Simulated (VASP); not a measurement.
# Ga12O19 (a cell with a defect) in VASP: further runs, part 2 of 2

VASP 6.6.1. The steps go on from the part before.

## Step 4: Single point, PBE

The input, INCAR:

```
SYSTEM = Ga12O19
ALGO     = Normal         ! electronic algorithm
EDIFF    = 1E-6           ! SCF threshold, eV
ENCUT    = 520            ! plane-wave cutoff, eV
GGA      = PE             ! functional
ISIF     = 2              ! what is computed and relaxed
ISMEAR   = -1             ! smearing method
LASPH    = .True.         ! aspherical terms in the spheres
LCHARG   = .True.         ! write CHGCAR
LELF     = .True.         ! ELF
LREAL    = Auto         
LVHAR    = .True.       
LWAVE    = .False.        ! write WAVECAR
NBANDS   = 156            ! bands
NELECT   = 272.0        
NELM     = 100            ! most SCF steps
PREC     = Accurate       ! precision mode
SIGMA    = 0.01           ! smearing width, eV
```

The input, KPOINTS:

```
Automatic mesh
0
Gamma
  1 1 1
  0.25 0.25 0.25
```

The input, POSCAR:

```
Ga12O19
1.0
    0.0000000000      9.2496621800      0.0000000000
   -1.3977182400      0.0000000000      5.7085775500
    6.2279771500     -1.5416103600      0.0067278600
Ga O
12 19
Direct
    0.1076863264      0.7783225394      0.6680052635
    0.2260165797      0.3170503633      0.3214713908
    0.2919743855      0.2029234715      0.8057601853
    0.0278039885      0.8027432792      0.1630855917
    0.4557147034      0.6608112018      0.6851058003
    0.5500040918      0.3059300519      0.3047893754
    0.6374633510      0.1860385197      0.8230086261
    0.3613515834      0.7821212548      0.1652764053
    0.7753289396      0.6557896433      0.6966445193
    0.8861305918      0.3206268467      0.3223163599
    0.9799321815      0.2105915898      0.8253705851
    0.6965884075      0.7880535337      0.1974080271
    0.1672556614      0.7628104033     -0.0068400838
    0.1773748596      0.3166660724      1.0195703846
    0.2971048274      0.4231218238      0.6363693602
    0.0577074192      0.5988280316      0.3608427036
    0.0425468691      0.1255128107      0.2502979027
    0.3136993150      0.8761492169      0.6991822982
    0.5084202664      0.7261403918      0.0136243629
    0.4956265212      0.2480725268      0.9860078556
    0.6078174529      0.4143992658      0.6501587503
    0.4025307720      0.5632259226      0.3419010392
    0.3896800207      0.0957358935      0.3169784515
    0.6144198267      0.8740590126      0.6757306192
    0.8292428413      0.7316488838      0.0239840418
    0.8282055227      0.2717422043      0.9931093393
    0.9230404257      0.4297968060      0.6472493670
    0.7200753970      0.5521243757      0.3489259648
    0.7196449312      0.1037813380      0.3239602926
    0.9179757956      0.8832740776      0.7190202633
    1.1005210858      1.0907289194      0.6281695376
```

Command:

```console
$ cat potpaw_PBE.64/Ga_d/POTCAR potpaw_PBE.64/O/POTCAR > POTCAR
$ mpirun -np 1 vasp_std > vasp.out
```

It took 81 s on 1 thread of Intel Xeon 6975P-C (Granite Rapids), shared host; peak memory 0.38 GiB.

The run converged. Its results:

```
Free energy   : -171.1680 eV
Largest force : 0.081 eV/Å
```

Forces in eV/Å, atoms in the order of the input:
```
Ga   0.014 -0.001 -0.054
Ga   0.011 -0.027  0.008
Ga   0.003  0.026  0.011
Ga   0.006  0.006  0.004
Ga   0.011 -0.017  0.013
Ga   0.002 -0.008 -0.003
Ga  -0.007 -0.003 -0.012
Ga   0.005 -0.005 -0.006
Ga   0.006  0.013  0.016
Ga   0.007  0.032  0.003
Ga   0.017 -0.027  0.007
Ga   0.009 -0.002  0.005
O   -0.023  0.004 -0.011
O    0.012  0.004  0.035
O    0.015 -0.010  0.014
O   -0.010  0.001 -0.040
O   -0.007 -0.003 -0.010
O    0.001  0.027  0.000
O   -0.013  0.016 -0.009
O    0.000 -0.006  0.003
O    0.005 -0.001 -0.011
O   -0.003  0.004  0.001
O    0.021  0.001 -0.005
O   -0.025  0.001  0.008
O   -0.004 -0.013 -0.010
O    0.009  0.003  0.014
O    0.008  0.018  0.014
O   -0.007 -0.003  0.007
O    0.015  0.003 -0.008
O    0.000 -0.035 -0.005
O   -0.078  0.003  0.023
```

Levels at points of the mesh, in eV from the Fermi level:
```
           k point  band 134  band 135  band 136  band 137  band 138  band 139
(0.25, 0.25, 0.25)     -0.81     -0.59     -0.30      3.01      3.70      4.36
```

Caveat: the k points lie up to 1.10 Å⁻¹ apart; the cell carries a net charge on a neutralising background, which shifts energy and pressure; the cell is charged against a uniform background, so pressure and absolute levels hang on convention.

## Step 5: Single point, PBE

The input, INCAR:

```
SYSTEM = Ga12O19
PREC = Accurate
ENCUT = 520
EDIFF = 1E-6
ISMEAR = -1
SIGMA = 0.01
LREAL = Auto
LASPH = .TRUE.
NELM = 100
ALGO = Normal
ISIF = 2
LWAVE = .FALSE.
LCHARG = .FALSE.
GGA = PE
NELECT = 272.0
NBANDS = 156
```

KPOINTS is that of step 4.

The input, POSCAR:

```
Ga12O19
1.0
    0.0000000000      9.2496621800      0.0000000000
   -1.3977182400      0.0000000000      5.7085775500
    6.2279771500     -1.5416103600      0.0067278600
Ga O
12 19
Direct
    0.1137301577      0.6807250100      0.6763651602
    0.2247308309      0.3454790490      0.3023333778
    0.3033640791      0.2133133921      0.8014374329
    0.0200651882      0.7906101118      0.1731405154
    0.4499722057      0.6954874943      0.6940845241
    0.5443536165      0.3404559720      0.3138711776
    0.6386201310      0.2194637513      0.8337207031
    0.3625761479      0.8153790456      0.1759081863
    0.7738420267      0.6848035963      0.6772679757
    0.8925137344      0.2226447533      0.3310353560
    0.9721712515      0.1988934665      0.8359600398
    0.7080416596      0.7984403905      0.1929457460
    0.1718258057      0.7296808384      0.0055511150
    0.1707466567      0.2697600297      0.9750426772
    0.2800147100      0.4492509852      0.6499706404
    0.0770450061      0.5714732393      0.3514780992
    0.0822390658      0.1178675536      0.2801677957
    0.2803236978      0.8976400024      0.6750191439
    0.5044397351      0.7533541142      0.0128742904
    0.4915401046      0.2752648651      0.9853312841
    0.5974813432      0.4382526224      0.6569575619
    0.3922251147      0.5871173671      0.3488448337
    0.3856336217      0.1274121830      0.3232338982
    0.6102439957      0.9058892252      0.6819562422
    0.8226424669      0.6843953833     -0.0209755248
    0.8327706856      0.2385703245      1.0059367501
    0.9425932929      0.4026168508      0.6380162965
    0.7028038736      0.5783378515      0.3624517736
    0.6864043856      0.1251989705      0.2999419940
    0.9573375965      0.8760189106      0.7483975130
    0.8995139789      0.9102035631      0.3706043016
```

Command:

```console
$ cat potpaw_PBE.64/Ga_d/POTCAR potpaw_PBE.64/O/POTCAR > POTCAR
$ mpirun -np 1 vasp_std > vasp.out
```

It took 76 s on 1 thread of Intel Xeon 6975P-C (Granite Rapids), shared host; peak memory 0.37 GiB.

Results (log left out):

```
Free energy   : -171.1680 eV
Largest force : 0.069 eV/Å
```

Forces in eV/Å, atoms in the order of the input:
```
Ga  -0.008 -0.024 -0.004
Ga  -0.008 -0.006 -0.004
Ga  -0.002 -0.002  0.005
Ga  -0.003  0.029 -0.011
Ga  -0.007  0.004  0.002
Ga  -0.015  0.012 -0.002
Ga  -0.003  0.011  0.011
Ga   0.008 -0.002  0.007
Ga  -0.014  0.029 -0.018
Ga  -0.014 -0.004  0.067
Ga  -0.005 -0.001 -0.011
Ga   0.001 -0.024 -0.020
O   -0.004 -0.001 -0.014
O   -0.001  0.019  0.009
O    0.003  0.001 -0.004
O   -0.010 -0.020 -0.011
O   -0.002  0.024 -0.002
O   -0.020 -0.003  0.005
O   -0.001 -0.002 -0.002
O    0.016 -0.013  0.008
O    0.010 -0.002 -0.004
O   -0.010  0.000  0.011
O    0.026  0.004 -0.022
O   -0.021 -0.001  0.003
O   -0.010 -0.010 -0.026
O    0.021 -0.008  0.009
O    0.009 -0.009  0.035
O   -0.012  0.009 -0.013
O    0.001 -0.018 -0.004
O    0.018  0.006  0.021
O    0.060  0.002 -0.019
```

Levels at points of the mesh, in eV from the Fermi level:
```tsv
k point	band 132	band 133	band 134	band 135	band 136	band 137	band 138	band 139	band 140	band 141
(0.25, 0.25, 0.25)	-1.32	-1.18	-0.82	-0.59	-0.30	3.01	3.69	4.35	4.58	4.88
```

Caveat: the k points lie up to 1.10 Å⁻¹ apart; the cell carries a net charge on a neutralising background, which shifts energy and pressure; the cell is charged against a uniform background, so pressure and absolute levels hang on convention.

## Step 6: Single point, PBE

The input, INCAR:

```
SYSTEM = Ga12O19
  PREC = Accurate
  ENCUT = 520
  EDIFF = 1E-7
  ISMEAR = -1
  SIGMA = 0.01
  LREAL = Auto
  LASPH = .TRUE.
  NELM = 100
  ALGO = Normal
  ISIF = 2
  LWAVE = .FALSE.
  LCHARG = .FALSE.
  GGA = PE
  NELECT = 272.0
  NBANDS = 156
```

KPOINTS is that of step 5.

The input, POSCAR:

```
Ga12O19
1.0
    0.0000000000      9.2496621800      0.0000000000
   -1.3977182400      0.0000000000      5.7085775500
    6.2279771500     -1.5416103600      0.0067278600
Ga O
12 19
Direct
    0.1055366251      0.7025320608      0.6620603731
    0.2185427374      0.3475999739      0.2878467246
    0.2992499943      0.2220214220      0.7975039522
    0.0273820353      0.7949135763      0.1330592879
    0.4462887273      0.6946566483      0.6960091798
    0.5452611495      0.3439774958      0.3155222912
    0.6391206413      0.2132646455      0.8423529436
    0.3693194983      0.8178866326      0.1798091158
    0.7735795960      0.6746025264      0.7026249696
    0.8987212367      0.2468722835      0.3337502440
    0.9608345403      0.1761676516      0.7882594335
    0.7081308896      0.8143306063      0.2258641463
    0.1883218437      0.7201991728     -0.0027987385
    0.1601210726      0.2636691515      0.9594732027
    0.2759765835      0.4500329746      0.6353973693
    0.0690741252      0.5850440335      0.3355843585
    0.0753208650      0.1143022350      0.2676672182
    0.2801462161      0.9036220457      0.6683367513
    0.5094483595      0.7565149695      0.0174838104
    0.4879816287      0.2774270409      0.9857849005
    0.6028226212      0.4353313290      0.6629668734
    0.3931724648      0.5862470589      0.3487291548
    0.3856972786      0.1318867512      0.3209420121
    0.6100934453      0.9006239525      0.6858531146
    0.8198723877      0.7125835939      0.0273925358
    0.8361238149      0.2513984886      0.9927721480
    0.9381781006      0.4384818858      0.6373721409
    0.7057721195      0.5873082169      0.3768654494
    0.6941909988      0.1343226200      0.2864071484
    0.9616096831      0.8599030316      0.8147997383
    0.9227494136      0.9882553359      0.4854108221
```

Potentials or basis: VASP PAW PBE potentials, release 64 (Ga_d, O).

Command:

```console
$ cat potpaw_PBE.64/Ga_d/POTCAR potpaw_PBE.64/O/POTCAR > POTCAR
$ mpirun -np 1 vasp_std > vasp.out
```

Wall time 87 s (1 thread of Intel Xeon 6975P-C (Granite Rapids), shared host); peak memory 0.38 GiB.

Results (log left out):

```
Free energy   : -170.7783 eV
Largest force : 0.507 eV/Å
```

Forces in eV/Å, atoms in the order of the input:
```
Ga   0.130  0.046 -0.213
Ga  -0.058 -0.013  0.011
Ga  -0.010 -0.019 -0.011
Ga   0.090  0.000  0.014
Ga   0.044  0.017  0.023
Ga  -0.024 -0.021  0.054
Ga   0.030 -0.001  0.035
Ga   0.020  0.037  0.043
Ga   0.008  0.042  0.039
Ga  -0.133 -0.018  0.052
Ga  -0.115 -0.007 -0.057
Ga   0.084  0.102  0.078
O    0.067  0.041 -0.067
O   -0.035 -0.042 -0.062
O    0.018 -0.044  0.040
O    0.000 -0.003 -0.027
O    0.157  0.059  0.001
O   -0.013 -0.044 -0.007
O    0.042  0.073  0.023
O   -0.016 -0.032  0.047
O    0.017  0.008  0.017
O    0.021 -0.003  0.027
O    0.031 -0.008  0.025
O   -0.020  0.012  0.039
O   -0.015  0.011 -0.003
O   -0.008  0.056 -0.002
O   -0.026  0.115  0.009
O    0.019  0.009  0.027
O   -0.169 -0.064  0.110
O    0.052  0.087 -0.012
O   -0.189 -0.397 -0.253
```

Levels at points of the mesh, in eV from the Fermi level:
| k point | band 133 | band 134 | band 135 | band 136 | band 137 | band 138 | band 139 | band 140 |
| --- | --- | --- | --- | --- | --- | --- | --- | --- |
| (0.25, 0.25, 0.25) | -1.13 | -0.98 | -0.56 | -0.31 | 3.05 | 3.70 | 4.29 | 4.60 |

Caveat: the k points lie up to 1.10 Å⁻¹ apart; the cell carries a net charge on a neutralising background, which shifts energy and pressure; the cell is charged against a uniform background, so pressure and absolute levels hang on convention.
